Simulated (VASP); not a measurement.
# AlIr (Pm-3m) in VASP: a series of runs

The runs below take AlIr through relaxation of the atoms, with PBEsol.

All numbers are computed with VASP 6.6.1; they aren't measurements. Logs are shortened: lines on timing, memory, paths and dates and some standing lists are left out, and cuts for length are marked.

**1. The cell of the first run**

It takes space group Pm-3m (No. 221, cubic). The conventional cell has a = 2.377 Å, b = 2.377 Å, c = 2.377 Å, α = 90.00°, β = 90.00°, γ = 90.00°. Within 2.7 Å of Al (site symmetry m-3m) lie 8 Ir at 2.06 Å and 6 Al at 2.38 Å. Ir (site symmetry m-3m) has 8 Al at 2.06 Å and 6 Ir at 2.38 Å within 2.7 Å.

**2. Relaxation of the atoms, PBEsol**

INCAR

```
SYSTEM = AlIr
PREC = Accurate
ENCUT = 520
EDIFF = 1E-6
ISMEAR = -1
SIGMA = 0.05
LREAL = .False.
LASPH = .True.
NELM = 80
ALGO = Normal
ISIF = 2
LWAVE = .False.
LCHARG = .False.
GGA = PS
IBRION = 2
NSW = 50
EDIFFG = -0.01
```

KPOINTS

```
regular mesh
0
Gamma
  12 12 12
  0 0 0
```

POSCAR

```
AlIr
1.0
    2.3767797595      0.0000000000      0.0000000000
    0.0000000000      2.3767797595      0.0000000000
    0.0000000000      0.0000000000      2.3767797595
Al Ir
1 1
Direct
    0.0000000000      0.0000000000      0.0000000000
    0.5000000000      0.5000000000      0.5000000000
```

Potentials or basis: VASP PAW PBE potentials, release 64 (Al, Ir).

Run with:

```bash
> cat potpaw_PBE.64/Al/POTCAR potpaw_PBE.64/Ir/POTCAR > POTCAR
> mpirun -np 1 vasp_std > vasp.out
```

OUTCAR:

```text
SYSTEM = AlIr
   PREC = Accurate
   ENCUT = 520
   EDIFF = 1E-6
   ISMEAR = -1
   LREAL = .False.
   LASPH = .True.
   NELM = 80
   ISIF = 2
   GGA = PS
   IBRION = 2
   NSW = 50
   EDIFFG = -0.01

 ion  position               nearest neighbor table
   1  0.000  0.000  0.000-   2 2.06   2 2.06   2 2.06   2 2.06   2 2.06   2 2.06   2 2.06   2 2.06

   2  0.500  0.500  0.500-   1 2.06   1 2.06   1 2.06   1 2.06   1 2.06   1 2.06   1 2.06   1 2.06

  LATTYP: Found a simple cubic cell.
 ALAT       =     2.3767797595

  Lattice vectors:

 A1 = (   2.3767797595,   0.0000000000,   0.0000000000)
 A2 = (   0.0000000000,   2.3767797595,   0.0000000000)
 A3 = (   0.0000000000,   0.0000000000,   2.3767797595)

Analysis of symmetry for initial positions (statically):
=====================================================================
 Subroutine PRICEL returns:
 Original cell was already a primitive cell.

 Routine SETGRP: Setting up the symmetry group for a
 simple cubic supercell.

 Subroutine GETGRP returns: Found 48 space group operations
 (whereof 48 operations were pure point group operations)
 out of a pool of 48 trial point group operations.

The static configuration has the point symmetry O_h .

Analysis of symmetry for dynamics (positions and initial velocities):
=====================================================================
 Subroutine PRICEL returns:
 Original cell was already a primitive cell.

 Routine SETGRP: Setting up the symmetry group for a
 simple cubic supercell.

 Subroutine GETGRP returns: Found 48 space group operations
 (whereof 48 operations were pure point group operations)
 out of a pool of 48 trial point group operations.

The dynamic configuration has the point symmetry O_h .

 Subroutine INISYM returns: Found 48 space group operations
 (whereof 48 operations are pure point group operations),
 and found     1 'primitive' translations

----------------------------------------------------------------------------------------

                                     Primitive cell

  volume of cell :      13.4266

  direct lattice vectors                    reciprocal lattice vectors
     2.376779760  0.000000000  0.000000000     0.420737343  0.000000000  0.000000000
     0.000000000  2.376779760  0.000000000     0.000000000  0.420737343  0.000000000
     0.000000000  0.000000000  2.376779760     0.000000000  0.000000000  0.420737343

  length of vectors
     2.376779760  2.376779760  2.376779760     0.420737343  0.420737343  0.420737343

  position of ions in fractional coordinates (direct lattice)
     0.000000000  0.000000000  0.000000000
     0.500000000  0.500000000  0.500000000

  ion indices of the primitive-cell ions
   primitive index   ion index
                 1           1
                 2           2

----------------------------------------------------------------------------------------

 KPOINTS: regular mesh

Automatic generation of k-mesh.
 Grid dimensions read from file:
 generate k-points for:   12   12   12

 Generating k-lattice:

  Cartesian coordinates                     Fractional coordinates (reciprocal lattice)
     0.035061445  0.000000000  0.000000000     0.083333333  0.000000000  0.000000000
     0.000000000  0.035061445  0.000000000     0.000000000  0.083333333  0.000000000
     0.000000000  0.000000000  0.035061445     0.000000000  0.000000000  0.083333333

  Length of vectors
     0.035061445  0.035061445  0.035061445

  Shift w.r.t. Gamma in fractional coordinates (k-lattice)
     0.000000000  0.000000000  0.000000000

 Subroutine IBZKPT returns following result:
 ===========================================

 Found     84 irreducible k-points:

 Following reciprocal coordinates:
            Coordinates               Weight
  0.000000  0.000000  0.000000      1.000000
  0.083333  0.000000  0.000000      6.000000
  0.166667  0.000000  0.000000      6.000000
  0.250000  0.000000  0.000000      6.000000
  0.333333  0.000000  0.000000      6.000000
  0.416667  0.000000  0.000000      6.000000
[... 16 lines left out ...]
  0.333333  0.333333  0.000000     12.000000
  0.416667  0.333333  0.000000     24.000000
 [... further k-points ...]
   k-points           NKPTS =     84   k-points in BZ     NKDIM =     84   number of bands    NBANDS=     10
   number of dos      NEDOS =    301   number of ions     NIONS =      2
   total plane-waves  NPLWV =   5832
   dimension x,y,z NGX =    18 NGY =   18 NGZ =   18
   dimension x,y,z NGXF=    36 NGYF=   36 NGZF=   36
   ions per type =               1   1
   NGX,Y,Z   is equivalent  to a cutoff of  12.59, 12.59, 12.59 a.u.
   NGXF,Y,Z  is equivalent  to a cutoff of  25.18, 25.18, 25.18 a.u.
 SYSTEM =  AlIr
   PREC   = accura    normal or accurate (medium, high low for compatibility)
   ISTART =      0    job   : 0-new  1-cont  2-samecut
   ICHARG =      2    charge: 1-file 2-atom 10-const
   ISPIN  =      1    spin polarized calculation?
[... 31 lines left out ...]
   LHFCALC =     F    Hartree Fock is set to
   AEXX    =    0.0000 exact exchange contribution
   IVDW    =     0    specifies the selected vdW correction
   LEPSILON=     F    determine dielectric tensor
   LRPA    =     F    only Hartree local field effects (RPA)
 conjugate gradient relaxation of ions
 non-spin polarized calculation
  energy-cutoff  :      520.00
  volume of cell :       13.43
 maximum number of plane-waves:       380
 NGX is ok and might be reduce to    18
   NGX =  9   NGY =  9   NGZ =  9

 number of electron      12.0000002 magnetization

 Free energy of the ion-electron system (eV)
  ---------------------------------------------------
  ext. energy  EPLUGINS =         0.00000000
  ---------------------------------------------------
  free energy    TOTEN  =         1.97199397 eV

  energy without entropy =        1.97511561  energy(sigma->0) =        1.97355479

 E-fermi :  26.7851     XC(G=0): -16.6295

 val. band max:       26.7806591492   @ k =   0.5000   0.5000   0.3333
 cond. band min:      26.8092321615   @ k =   0.5000   0.4167   0.0833
 fundamental gap:      0.0285730122
 Fermi energy:        26.7850848038

 k-point     1 :       0.0000    0.0000    0.0000
  band No.  band energies     occupation
      1       5.4289      2.00000
      2      10.6213      2.00000
      3      10.6213      2.00000
      4      21.8043      2.00000
      5      21.8043      2.00000
      6      21.8043      2.00000
      7      32.1742      0.00000
      8      32.1742      0.00000
      9      32.1742      0.00000
     10      37.3640      0.00000

 k-point     2 :       0.0833    0.0000    0.0000
  band No.  band energies     occupation
      1       5.7084      2.00000
      2      10.7328      2.00000
      3      10.9164      2.00000
      4      21.3122      2.00000
      5      21.3122      2.00000
      6      21.8676      2.00000
      7      31.3223      0.00000
      8      32.6613      0.00000
      9      32.6613      0.00000
     10      35.9901      0.00000

 k-point     3 :       0.1667    0.0000    0.0000
  band No.  band energies     occupation
      1       6.4542      2.00000
      2      11.0524      2.00000
      3      11.7814      2.00000
      4      20.1721      2.00000
      5      20.1721      2.00000
      6      22.0446      2.00000
      7      29.6859      0.00000
      8      33.3919      0.00000
      9      33.7357      0.00000
     10      33.7357      0.00000

 k-point     4 :       0.2500    0.0000    0.0000
  band No.  band energies     occupation
      1       7.4454      2.00000
      2      11.5308      2.00000
      3      13.0751      2.00000
      4      18.9122      2.00000
      5      18.9122      2.00000
      6      22.2966      2.00000
      7      28.2267      0.00000
      8      30.8230      0.00000
      9      34.7992      0.00000
     10      34.7992      0.00000
[... 222 lines left out ...]
 k-point    22 :       0.5000    0.2500    0.0000
  band No.  band energies     occupation
      1      10.9019      2.00000
      2      11.3765      2.00000
      3      15.5548      2.00000
      4      17.0909      2.00000
      5      19.3126      2.00000
      6      19.4633      2.00000
      7      27.7023      0.00000
      8      32.2051      0.00000
      9      32.2882      0.00000
     10      41.1081      0.00000

 k-point    23 :       0.3333    0.3333    0.0000
  band No.  band energies     occupation
      1      10.1854      2.00000
      2      11.6708      2.00000
      3      17.1524      2.00000
      4      17.8012      2.00000
      5      18.1532      2.00000
      6      18.1785      2.00000
      7      27.5249      0.00000
      8      30.7205      0.00000
      9      35.6623      0.00000
     10      40.9417      0.00000

 k-point    24 :       0.4167    0.3333    0.0000
  band No.  band energies     occupation
      1       9.8241      2.00000
      2      11.8618      2.00000
      3      17.4236      2.00000
      4      17.6359      2.00000
      5      18.2448      2.00000
      6      19.2280      2.00000
      7      27.1761      0.00080
      8      31.1763      0.00000
      9      35.6932      0.00000
     10      40.1475      0.00000

 [... further k-points ...]
[... 5 lines left out ...]
  --------------------------------------------------------------------------------------
  -------------------------------------------------------------------------------------
  Total       66.3500732     66.3500732     66.3500732     -0.0000000      0.0000000     -0.0000000
  in kB     7917.4470484   7917.4470484   7917.4470484     -0.0000000      0.0000000     -0.0000000
  external PRESSURE =    7917.4470484 kB  Pullay stress =       0.0000000 kB

 VOLUME and BASIS-vectors are now :
 -----------------------------------------------------------------------------
  energy-cutoff  :      520.00
  volume of cell :       13.43
      direct lattice vectors                 reciprocal lattice vectors
     2.376779760  0.000000000  0.000000000     0.420737343  0.000000000  0.000000000
     0.000000000  2.376779760  0.000000000     0.000000000  0.420737343  0.000000000
     0.000000000  0.000000000  2.376779760     0.000000000  0.000000000  0.420737343

 POSITION                                       TOTAL-FORCE (eV/Angst)
 -----------------------------------------------------------------------------------
      0.00000      0.00000      0.00000         0.000000      0.000000      0.000000
      1.18839      1.18839      1.18839         0.000000      0.000000      0.000000
 -----------------------------------------------------------------------------------
    total drift:                                0.000000     -0.000000      0.000000

  FREE ENERGIE OF THE ION-ELECTRON SYSTEM (eV)
  ---------------------------------------------------
  free  energy   TOTEN  =         1.9719939669 eV

  energy  without entropy=        1.9751156093  energy(sigma->0) =        1.97355479

 reached required accuracy - stopping structural energy minimisation
```

Run time: 18 s. Hardware: 1 thread of Intel Xeon 8259CL, shared host; peak memory 0.13 GiB.

The run converged, but its numbers aren't listed here, since they failed a check.

Caveat: the relaxation stopped at its first step, so nothing moved; the PAW data sets were made with another functional, which shifts forces and pressure a little; spin-orbit coupling is left out, which moves the levels of the heavy elements.

**3. Relaxation of the atoms, PBEsol**

This run uses another cell than the first one, of 10.74 Å³/atom.

INCAR

```
SYSTEM = AlIr
ALGO     = Normal         ! electronic algorithm
EDIFF    = 1E-7           ! SCF threshold, eV
EDIFFG   = -0.01          ! ionic threshold
ENCUT    = 520            ! plane-wave cutoff, eV
GGA      = PS             ! functional
IBRION   = 2              ! ionic algorithm
ISIF     = 2              ! what is computed and relaxed
ISMEAR   = -1             ! smearing method
LASPH    = .TRUE.         ! aspherical terms in the spheres
LCHARG   = .FALSE.        ! write CHGCAR
LREAL    = .FALSE.        ! projectors in reciprocal space
LWAVE    = .FALSE.        ! write WAVECAR
NELM     = 60             ! most SCF steps
NSW      = 50             ! ionic steps
PREC     = Accurate       ! precision mode
SIGMA    = 0.05           ! smearing width, eV
```

KPOINTS

```
k-points
0
G
  12 12 12
  0 0 0
```

POSCAR

```
AlIr
1.0
    2.7798984707      0.0000000000      0.0000000000
    0.0000000000      2.7798984707      0.0000000000
    0.0000000000      0.0000000000      2.7798984707
Al Ir
1 1
Direct
    0.0000000000      0.0000000000      0.0000000000
    0.5000000000      0.5000000000      0.5000000000
```

Potentials or basis: VASP PAW PBE potentials, release 64 (Al, Ir).

Run with:

```bash
> cat potpaw_PBE.64/Al/POTCAR potpaw_PBE.64/Ir/POTCAR > POTCAR
> mpirun -np 1 vasp_std > vasp.out
```

Run time: 26 s. Hardware: 1 thread of Intel Xeon 8259CL, shared host; peak memory 0.16 GiB.

Results (log left out):

```
Free energy             : -14.5930 eV
Pressure after relaxing : 89.7 GPa
Band gap on the k mesh  : zero (bands 6 and 7 overlap by 2.00 eV)
```

Final structure:
```yaml
crystal:
  lattice:
    - [2.77990, 0.00000, 0.00000]
    - [0.00000, 2.77990, 0.00000]
    - [0.00000, 0.00000, 2.77990]
  atoms:
    - { symbol: Al, position: [0.00000, 0.00000, 0.00000] }
    - { symbol: Ir, position: [0.50000, 0.50000, 0.50000] }
```

Levels at points of the mesh, in eV from the Fermi level:
| k point | band 3 | band 4 | band 5 | band 6 | band 7 | band 8 | band 9 | band 10 |
| --- | --- | --- | --- | --- | --- | --- | --- | --- |
| (0.00, 0.00, 0.00) | -8.22 | -2.49 | -2.49 | -2.49 | 4.62 | 4.62 | 4.62 | 10.50 |
| (0.50, 0.00, 0.00) | -7.13 | -5.14 | -5.14 | -2.06 | 0.46 | 4.87 | 9.54 | 9.54 |
| (0.50, 0.50, 0.00) | -4.65 | -4.65 | -4.26 | -4.26 | -0.29 | 3.03 | 7.25 | 10.19 |
| (0.50, 0.50, 0.50) | -9.11 | -0.12 | -0.12 | 1.71 | 1.71 | 1.71 | 1.71 | 8.81 |

Caveat: the relaxation stopped at its first step, so nothing moved; the PAW data sets were made with another functional, which shifts forces and pressure a little; spin-orbit coupling is left out, which moves the levels of the heavy elements.

**4. Relaxation of the atoms, PBEsol**

This run uses another cell than the first one, of 11.41 Å³/atom.

INCAR

```
SYSTEM = AlIr
PREC = Accurate
ENCUT = 520
EDIFF = 1E-7
ISMEAR = -1
SIGMA = 0.05
LREAL = .False.
LASPH = .True.
NELM = 100
ALGO = Normal
ISIF = 2
LWAVE = .False.
LCHARG = .False.
GGA = PS
IBRION = 2
NSW = 50
EDIFFG = -0.01
```

KPOINTS

```
regular mesh
0
Gamma
  12 12 12
  0 0 0
```

POSCAR

```
AlIr
1.0
    2.8366466939      0.0000000000      0.0000000000
    0.0000000000      2.8366466939      0.0000000000
    0.0000000000      0.0000000000      2.8366466939
Al Ir
1 1
Direct
    0.0000000000      0.0000000000      0.0000000000
    0.5000000000      0.5000000000      0.5000000000
```

Run with:

```bash
> cat potpaw_PBE.64/Al/POTCAR potpaw_PBE.64/Ir/POTCAR > POTCAR
> mpirun -np 1 vasp_std > vasp.out
```

It took 26 s on 1 thread of Intel Xeon 8259CL, shared host; peak memory 0.16 GiB.

The run converged. Its results:

| Item | Value |
| --- | --- |
| Free energy | -15.1998 eV |
| Pressure after relaxing | 56.6 GPa |
| Band gap on the k mesh | zero (bands 6 and 7 overlap by 1.84 eV) |

Final structure:
```
Al Ir
1.0
     2.83665    0.00000    0.00000
     0.00000    2.83665    0.00000
     0.00000    0.00000    2.83665
Al Ir
1 1
Direct
  0.00000 0.00000 0.00000
  0.50000 0.50000 0.50000
```

Levels at points of the mesh, in eV from the Fermi level:
| k point | band 3 | band 4 | band 5 | band 6 | band 7 | band 8 | band 9 | band 10 |
| --- | --- | --- | --- | --- | --- | --- | --- | --- |
| (0.00, 0.00, 0.00) | -7.50 | -2.28 | -2.28 | -2.28 | 4.53 | 4.53 | 4.53 | 10.36 |
| (0.50, 0.00, 0.00) | -6.51 | -4.71 | -4.71 | -1.89 | 0.39 | 5.23 | 9.45 | 9.45 |
| (0.50, 0.50, 0.00) | -4.23 | -4.23 | -3.98 | -3.98 | -0.28 | 2.79 | 6.63 | 9.90 |
| (0.50, 0.50, 0.50) | -8.41 | -0.13 | -0.13 | 1.56 | 1.78 | 1.78 | 1.78 | 8.11 |

Caveat: the relaxation stopped at its first step, so nothing moved; the PAW data sets were made with another functional, which shifts forces and pressure a little; spin-orbit coupling is left out, which moves the levels of the heavy elements.

**5. Relaxation of the atoms, PBEsol**

This run uses another cell than the first one, of 13.43 Å³/atom.

INCAR

```
PREC = Accurate
ENCUT = 520
EDIFF = 1E-7
ISMEAR = -1
SIGMA = 0.05
LREAL = F
LASPH = T
NELM = 100
ALGO = Normal
ISIF = 2
LWAVE = F
LCHARG = F
GGA = PS
IBRION = 2
NSW = 50
EDIFFG = -0.01
```

KPOINTS

```
Automatic mesh
0
Gamma
  12 12 12
```

POSCAR

```
AlIr
1.0
    2.9945548500      0.0000000000      0.0000000000
    0.0000000000      2.9945548500      0.0000000000
    0.0000000000      0.0000000000      2.9945548500
Al Ir
1 1
Direct
    0.0000000000      0.0000000000      0.0000000000
    0.5000000000      0.5000000000      0.5000000000
```

Run with:

```bash
> cat potpaw_PBE.64/Al/POTCAR potpaw_PBE.64/Ir/POTCAR > POTCAR
> mpirun -np 1 vasp_std > vasp.out
```

Run time: 29 s. Hardware: 1 thread of Intel Xeon 8259CL, shared host; peak memory 0.16 GiB.

The run converged. Its results:

* Free energy: -15.7988 eV
* Pressure after relaxing: -1.0 GPa
* Band gap on the k mesh: zero (bands 6 and 7 overlap by 1.60 eV)

Final structure:
```
CELL_PARAMETERS angstrom
2.99455 0.00000 0.00000
0.00000 2.99455 0.00000
0.00000 0.00000 2.99455
ATOMIC_POSITIONS crystal
Al 0.00000 0.00000 0.00000
Ir 0.50000 0.50000 0.50000
```

Levels at points of the mesh, in eV from the Fermi level:
| k point | band 3 | band 4 | band 5 | band 6 | band 7 | band 8 | band 9 | band 10 |
| --- | --- | --- | --- | --- | --- | --- | --- | --- |
| (0.00, 0.00, 0.00) | -5.88 | -1.81 | -1.81 | -1.81 | 4.25 | 4.25 | 4.25 | 9.86 |
| (0.50, 0.00, 0.00) | -5.10 | -3.75 | -3.75 | -1.53 | 0.22 | 5.93 | 9.12 | 9.12 |
| (0.50, 0.50, 0.00) | -3.30 | -3.30 | -3.28 | -3.28 | -0.28 | 2.18 | 5.12 | 9.06 |
| (0.50, 0.50, 0.50) | -6.79 | -0.17 | -0.17 | 1.05 | 1.96 | 1.96 | 1.96 | 6.45 |

Caveat: the relaxation stopped at its first step, so nothing moved; the PAW data sets were made with another functional, which shifts forces and pressure a little; spin-orbit coupling is left out, which moves the levels of the heavy elements.

**6. The runs side by side**

```csv
cell,gap on the mesh (eV),pressure (GPa)
"atoms relaxed from a = 2.780 Å, 2 atoms",none,89.7
"atoms relaxed from a = 2.837 Å, 2 atoms",none,56.6
"atoms relaxed from a = 2.995 Å, 2 atoms",none,-1.0
```

Alike in all rows: task relaxation of the atoms; level PBEsol; potentials or basis VASP PAW PBE potentials, release 64 (Al, Ir); no spin polarisation; k mesh 12 × 12 × 12; cutoff (eV) 520; smearing fermi-dirac 0.05 eV.

Caveats: the relaxation stopped at its first step, so nothing moved; the PAW data sets were made with another functional, which shifts forces and pressure a little; spin-orbit coupling is left out, which moves the levels of the heavy elements.

Total energies depend on the potentials used, so only differences within one code and one set of settings carry meaning.

The gap in the log of VASP goes by the Fermi energy; the results here count the filled bands.